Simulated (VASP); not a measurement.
## ScZn: electric field gradients with PBEsol

ScZn:

```xyz
2
Lattice="3.3340 0.0000 0.0000 0.0000 3.3340 0.0000 0.0000 0.0000 3.3340" Properties=species:S:1:pos:R:3 pbc="T T T"
Sc   -0.3001   -0.3001   -0.3001
Zn    1.9671    1.9671    1.9671
```

The cell comes from a database or a generator and needn't be the stable form of this composition.

The cell isn't the ideal one: shortest bond scaled by 0.64, PAW files.

```json
{
 "Program": "VASP 6.6.1",
 "Task": "electric field gradients",
 "Functional": "PBEsol",
 "Potentials or basis": "VASP PAW PBE potentials, release 64 (Sc_sv, Zn)",
 "Cutoff": "520 eV",
 "k mesh": "9 × 9 × 9",
 "Occupations": "fermi-dirac, width 0.05 eV",
 "Spin": "no spin polarisation",
 "Dipole correction": "no",
 "Further INCAR settings": "ALGO = Normal; EDIFF = 1e-08; NBANDS = 18"
}
```

| Property | Result |
| --- | --- |
| Pressure | 33.2 GPa |
| Largest force | 14.053 eV/Å |
| Band gap on the k mesh | none (metal or under the smearing width) |

Forces in eV/Å, atoms in the order of the input:
```
Sc   8.113  8.113  8.113
Zn  -8.113 -8.113 -8.113
```

Stress tensor (GPa, compression positive):
```
33.21 32.30 32.30
32.30 33.21 32.30
32.30 32.30 33.21
```

Levels at points of the mesh, in eV from the Fermi level:
| k point | band 8 | band 9 | band 10 | band 11 | band 12 | band 13 | band 14 | band 15 | band 16 | band 17 |
| --- | --- | --- | --- | --- | --- | --- | --- | --- | --- | --- |
| (0.00, 0.00, 0.00) | -7.85 | -7.85 | -6.98 | -0.35 | -0.35 | 2.99 | 3.45 | 3.45 | 7.79 | 7.79 |

Electric field gradients, principal values (V/Å²):
```tsv
atom	Vxx	Vyy	Vzz
1 Sc	-18.205	-18.205	36.411
2 Zn	-71.036	-71.036	142.072
```

Wall time 54 s on 1 thread of Intel(R) Xeon(R) 6975P-C (Granite Rapids), with other jobs on the host, peak memory 0.2 GiB.

Caveat: so large a pressure means that the cell lies far from this level's equilibrium, or that cutoff or potentials fall short; the potentials were made for another functional, which shifts forces and pressure.
